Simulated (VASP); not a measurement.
# Li3In (I4/mmm) in VASP: single point with PBEsol

Aim: the single point of Li3In with PBEsol.

Everything below comes from runs of VASP 6.6.1. Logs are shortened: lines on timing, memory, paths and dates and some standing lists are left out, and cuts for length are marked.

### Step 1. The cell of the first run

The structure is tetragonal, space group I4/mmm (No. 139). Conventional cell: a = 4.384 Å, b = 4.384 Å, c = 8.782 Å, α = 90.00°, β = 90.00°, γ = 90.00°. Within 4.1 Å of Li (site symmetry -4m2) lie 8 Li at 3.10 Å and 4 In at 3.10 Å. Within 4.1 Å of Li (site symmetry 4/mmm) lie 4 In at 3.10 Å and 8 Li at 3.10 Å. Within 4.1 Å of In (site symmetry 4/mmm) lie 12 Li at 3.10 Å.

### Step 2. Single point, PBEsol (strained)

Contents of INCAR:

```
SYSTEM = Li3In
ALGO = Normal
EDIFF = 1E-6
ENCUT = 520
GGA = PS
ISIF = 2
ISMEAR = 0
LASPH = .True.
LCHARG = .False.
LREAL = .False.
LWAVE = .False.
NBANDS = 19
NELM = 100
PREC = Accurate
SIGMA = 0.1
```

Contents of KPOINTS:

```
k-points
0
Gamma
  14 14 14
  0 0 0
```

Contents of POSCAR:

```
Li3In
1.0
   -2.1921545981      2.1921545981      4.3910713312
    2.1921545981     -2.1921545981      4.3910713312
    2.1921545981      2.1921545981     -4.3910713312
Li In
3 1
Direct
    0.7500000000      0.2500000000      0.5000000000
    0.2500000000      0.7500000000      0.5000000000
    0.5000000000      0.5000000000      0.0000000000
    0.0000000000      0.0000000000      0.0000000000
```

Potentials or basis: VASP PAW PBE potentials, release 64 (Li_sv, In_d).

The run is started by

```console
$ cat potpaw_PBE.64/Li_sv/POTCAR potpaw_PBE.64/In_d/POTCAR > POTCAR
$ mpirun -np 1 vasp_std > vasp.out
```

OUTCAR:

```text
SYSTEM = Li3In
   EDIFF = 1E-6
   ENCUT = 520
   GGA = PS
   ISIF = 2
   ISMEAR = 0
   LASPH = .True.
   LREAL = .False.
   NELM = 100
   PREC = Accurate

 ion  position               nearest neighbor table
   1  0.750  0.250  0.500-   4 3.10   4 3.10   4 3.10   4 3.10
   2  0.250  0.750  0.500-   4 3.10   4 3.10   4 3.10   4 3.10
   3  0.500  0.500  0.000-   4 3.10   4 3.10   4 3.10   4 3.10
   4  0.000  0.000  0.000-   3 3.10   3 3.10   3 3.10   3 3.10   2 3.10   1 3.10   2 3.10   2 3.10
                             1 3.10   1 3.10   2 3.10   1 3.10

  LATTYP: Found a body centered tetragonal cell.
 ALAT       =     4.3843091962
 C/A-ratio  =     2.0030846980

  Lattice vectors:

 A1 = (  -2.1921545981,   2.1921545981,   4.3910713312)
 A2 = (   2.1921545981,  -2.1921545981,   4.3910713312)
 A3 = (   2.1921545981,   2.1921545981,  -4.3910713312)

Analysis of symmetry for initial positions (statically):
=====================================================================
 Subroutine PRICEL returns:
 Original cell was already a primitive cell.

 Routine SETGRP: Setting up the symmetry group for a
 body centered tetragonal supercell.

 Subroutine GETGRP returns: Found 16 space group operations
 (whereof 16 operations were pure point group operations)
 out of a pool of 16 trial point group operations.

The static configuration has the point symmetry D_4h.

Analysis of symmetry for dynamics (positions and initial velocities):
=====================================================================
 Subroutine PRICEL returns:
 Original cell was already a primitive cell.

 Routine SETGRP: Setting up the symmetry group for a
 body centered tetragonal supercell.

 Subroutine GETGRP returns: Found 16 space group operations
 (whereof 16 operations were pure point group operations)
 out of a pool of 16 trial point group operations.

The dynamic configuration has the point symmetry D_4h.

 Subroutine INISYM returns: Found 16 space group operations
 (whereof 16 operations are pure point group operations),
 and found     1 'primitive' translations

----------------------------------------------------------------------------------------

                                     Primitive cell

  volume of cell :      84.4059

  direct lattice vectors                    reciprocal lattice vectors
    -2.192154598  2.192154598  4.391071331     0.000000000  0.228086103  0.113867428
     2.192154598 -2.192154598  4.391071331     0.228086103  0.000000000  0.113867428
     2.192154598  2.192154598 -4.391071331     0.228086103  0.228086103  0.000000000

  length of vectors
     5.375182881  5.375182881  5.375182881     0.254929523  0.254929523  0.322562461

  position of ions in fractional coordinates (direct lattice)
     0.750000000  0.250000000  0.500000000
     0.250000000  0.750000000  0.500000000
     0.500000000  0.500000000  0.000000000
     0.000000000  0.000000000  0.000000000

  ion indices of the primitive-cell ions
   primitive index   ion index
                 1           1
                 2           2
                 3           3
                 4           4

----------------------------------------------------------------------------------------

 KPOINTS: k-points

Automatic generation of k-mesh.
 Grid dimensions read from file:
 generate k-points for:   14   14   14

 Generating k-lattice:

  Cartesian coordinates                     Fractional coordinates (reciprocal lattice)
     0.000000000  0.016291865  0.008133388     0.071428571  0.000000000  0.000000000
     0.016291865  0.000000000  0.008133388     0.000000000  0.071428571  0.000000000
     0.016291865  0.016291865  0.000000000     0.000000000  0.000000000  0.071428571

  Length of vectors
     0.018209252  0.018209252  0.023040176

  Shift w.r.t. Gamma in fractional coordinates (k-lattice)
     0.000000000  0.000000000  0.000000000

 Subroutine IBZKPT returns following result:
 ===========================================

 Found    244 irreducible k-points:

 Following reciprocal coordinates:
            Coordinates               Weight
  0.000000  0.000000  0.000000      1.000000
  0.071429  0.000000  0.000000      8.000000
  0.142857 -0.000000  0.000000      8.000000
  0.214286 -0.000000  0.000000      8.000000
  0.285714 -0.000000  0.000000      8.000000
  0.357143  0.000000  0.000000      8.000000
[... 16 lines left out ...]
  0.214286  0.142857  0.000000     16.000000
  0.285714  0.142857  0.000000     16.000000
 [... further k-points ...]
   k-points           NKPTS =    244   k-points in BZ     NKDIM =    244   number of bands    NBANDS=     19
   number of dos      NEDOS =    301   number of ions     NIONS =      4
   total plane-waves  NPLWV =  64000
   dimension x,y,z NGX =    40 NGY =   40 NGZ =   40
   dimension x,y,z NGXF=    80 NGYF=   80 NGZF=   80
   ions per type =               3   1
   NGX,Y,Z   is equivalent  to a cutoff of  12.37, 12.37, 12.37 a.u.
   NGXF,Y,Z  is equivalent  to a cutoff of  24.74, 24.74, 24.74 a.u.
 SYSTEM =  Li3In
   PREC   = accura    normal or accurate (medium, high low for compatibility)
   ISTART =      0    job   : 0-new  1-cont  2-samecut
   ICHARG =      2    charge: 1-file 2-atom 10-const
   ISPIN  =      1    spin polarized calculation?
   LNONCOLLINEAR =      F non collinear calculations
   LSORBIT =      F    spin-orbit coupling
   LASPH  =      T    aspherical Exc in radial PAW
   ENCUT  =  520.0 eV  38.22 Ry    6.18 a.u.   9.99  9.99  9.99*2*pi/ulx,y,z
   NELM   =    100;   NELMIN=  2; NELMDL= -5     # of ELM steps
   EDIFF  = 0.1E-05   stopping-criterion for ELM
   LREAL  =      F    real-space projection
   EDIFFG = 0.1E-04   stopping-criterion for IOM
   NSW    =      0    number of steps for IOM
   IBRION =     -1    ionic relax: 0-MD 1-quasi-New 2-CG
   NFREE  =      0    steps in history (QN), initial steepest desc. (CG)
   ISIF   =      2    stress and relaxation
   ISYM   =      2    0-nonsym 1-usesym 2-fastsym
   POTIM  = 0.5000    time-step for ionic-motion
   TEBEG  =    0.0;   TEEND  =   0.0 temperature during run
   PSTRESS=    0.0 pullay stress
   NELECT =      22.0000    total number of electrons
   NUPDOWN=      -1.0000    fix difference up-down
   EMIN   =  10.00;   EMAX   =-10.00  energy-range for DOS
   EFERMI =   0.00;   METHOD = LEGACY
   ISMEAR =     0;   SIGMA  =   0.10  broadening in eV -4-tet -1-fermi 0-gaus
   EFERMI_NEDOS =   21; number of points for ismear=-14 and -15
   IALGO  =     38    algorithm
   IMIX   =      4    mixing-type and parameters
     AMIX     =   0.40;   BMIX     =  1.00
     AMIX_MAG =   1.60;   BMIX_MAG =  1.00
  volume/ion in A,a.u.               =      21.10       142.40
  Fermi-wavevector in a.u.,A,eV,Ry     =   1.045743  1.976167 14.879025  1.093577
  Thomas-Fermi vector in A             =   2.180551
   LORBIT       =      0    0 simple, 1 ext, 2 COOP (PROOUT), +10 PAW based schemes
   GGA     = PS    functional components
   LHFCALC =     F    Hartree Fock is set to
   AEXX    =    0.0000 exact exchange contribution
   IVDW    =     0    specifies the selected vdW correction
   LEPSILON=     F    determine dielectric tensor
   LRPA    =     F    only Hartree local field effects (RPA)
 non-spin polarized calculation
 Gauss-broadening in eV      SIGMA  =   0.10
  energy-cutoff  :      520.00
  volume of cell :       84.41
 maximum number of plane-waves:      2328
   NGX = 19   NGY = 19   NGZ = 19

 number of electron      22.0000003 magnetization

 Free energy of the ion-electron system (eV)
  ---------------------------------------------------
  ext. energy  EPLUGINS =         0.00000000
  ---------------------------------------------------
  free energy    TOTEN  =        -9.75322968 eV

  energy without entropy =       -9.74417209  energy(sigma->0) =       -9.74870088

 E-fermi :   2.5171     XC(G=0):  -8.1434

 val. band max:        2.5036832070   @ k =  -0.3571   0.1429   0.0714
 cond. band min:       2.5179484113   @ k =   0.2857   0.0714   0.0000
 fundamental gap:      0.0142652043
 Fermi energy:         2.5171379218

 k-point     1 :       0.0000    0.0000    0.0000
  band No.  band energies     occupation
      1     -43.3525      2.00000
      2     -43.1701      2.00000
      3     -43.1594      2.00000
      4     -11.5460      2.00000
      5     -11.5290      2.00000
      6     -11.5066      2.00000
[... 11 lines left out ...]
     18       8.2839      0.00000
     19      10.2218      0.00000

 k-point     2 :       0.0714    0.0000    0.0000
  band No.  band energies     occupation
      1     -43.3525      2.00000
      2     -43.1700      2.00000
      3     -43.1596      2.00000
      4     -11.5448      2.00000
      5     -11.5295      2.00000
      6     -11.5070      2.00000
[... 11 lines left out ...]
     18       8.3682      0.00000
     19       9.8527      0.00000

 k-point     3 :       0.1429   -0.0000    0.0000
  band No.  band energies     occupation
      1     -43.3525      2.00000
      2     -43.1696      2.00000
      3     -43.1600      2.00000
      4     -11.5416      2.00000
      5     -11.5311      2.00000
      6     -11.5081      2.00000
[... 11 lines left out ...]
     18       8.7608      0.00000
     19       9.1326      0.00000

 k-point     4 :       0.2143   -0.0000    0.0000
  band No.  band energies     occupation
      1     -43.3524      2.00000
      2     -43.1690      2.00000
      3     -43.1606      2.00000
      4     -11.5373      2.00000
      5     -11.5333      2.00000
      6     -11.5098      2.00000
[... 407 lines left out ...]
     18       8.8353      0.00000
     19       9.9675      0.00000

 k-point    23 :       0.2143    0.1429    0.0000
  band No.  band energies     occupation
      1     -43.3523      2.00000
      2     -43.1686      2.00000
      3     -43.1610      2.00000
      4     -11.5352      2.00000
      5     -11.5321      2.00000
      6     -11.5088      2.00000
[... 11 lines left out ...]
     18       9.3420      0.00000
     19      10.4861      0.00000

 k-point    24 :       0.2857    0.1429    0.0000
  band No.  band energies     occupation
      1     -43.3523      2.00000
      2     -43.1679      2.00000
      3     -43.1618      2.00000
      4     -11.5376      2.00000
      5     -11.5274      2.00000
      6     -11.5107      2.00000
[... 11 lines left out ...]
     18      10.1998      0.00000
     19      10.6071      0.00000

 [... further k-points ...]

------------------------ aborting loop because EDIFF is reached ----------------------------------------

  FORCE on cell =-STRESS in cart. coord.  units (eV):
  Direction    XX          YY          ZZ          XY          YZ          ZX
  --------------------------------------------------------------------------------------
  -------------------------------------------------------------------------------------
  Total       -1.6222266     -1.6222266     -1.6873251      0.0000000     -0.0000000     -0.0000000
  in kB      -30.7928063    -30.7928063    -32.0284924      0.0000000     -0.0000000     -0.0000000
  external PRESSURE =     -31.2047016 kB  Pullay stress =       0.0000000 kB

 VOLUME and BASIS-vectors are now :
 -----------------------------------------------------------------------------
  energy-cutoff  :      520.00
  volume of cell :       84.41
      direct lattice vectors                 reciprocal lattice vectors
    -2.192154598  2.192154598  4.391071331     0.000000000  0.228086103  0.113867428
     2.192154598 -2.192154598  4.391071331     0.228086103  0.000000000  0.113867428
     2.192154598  2.192154598 -4.391071331     0.228086103  0.228086103  0.000000000

 POSITION                                       TOTAL-FORCE (eV/Angst)
 -----------------------------------------------------------------------------------
      0.00000      2.19215      2.19554         0.000000     -0.000000     -0.000000
      2.19215      0.00000      2.19554        -0.000000      0.000000      0.000000
      0.00000      0.00000      4.39107        -0.000000      0.000000     -0.000000
      0.00000      0.00000      0.00000        -0.000000      0.000000     -0.000000
 -----------------------------------------------------------------------------------
    total drift:                               -0.000000     -0.000000      0.000000

  FREE ENERGIE OF THE ION-ELECTRON SYSTEM (eV)
  ---------------------------------------------------
  free  energy   TOTEN  =        -9.7532296766 eV

  energy  without entropy=       -9.7441720911  energy(sigma->0) =       -9.74870088
```

Wall time 3.2 min (1 thread of Intel Xeon Platinum 8559C (Emerald Rapids), shared host); peak memory 0.49 GiB.

Results:

* Free energy: -9.7532 eV
* Band gap on the k mesh: zero (bands 11 and 12 overlap by 3.20 eV)

Caveat: the cell differs from its parent crystal (strained); the cutoff is under 1.25 times the usual one of these potentials, so pressure, stress and relaxed cells hold a basis-set (Pulay) error; the PAW data sets were made with another functional, which shifts forces and pressure a little; spin-orbit coupling is left out, which moves the levels of the heavy elements.
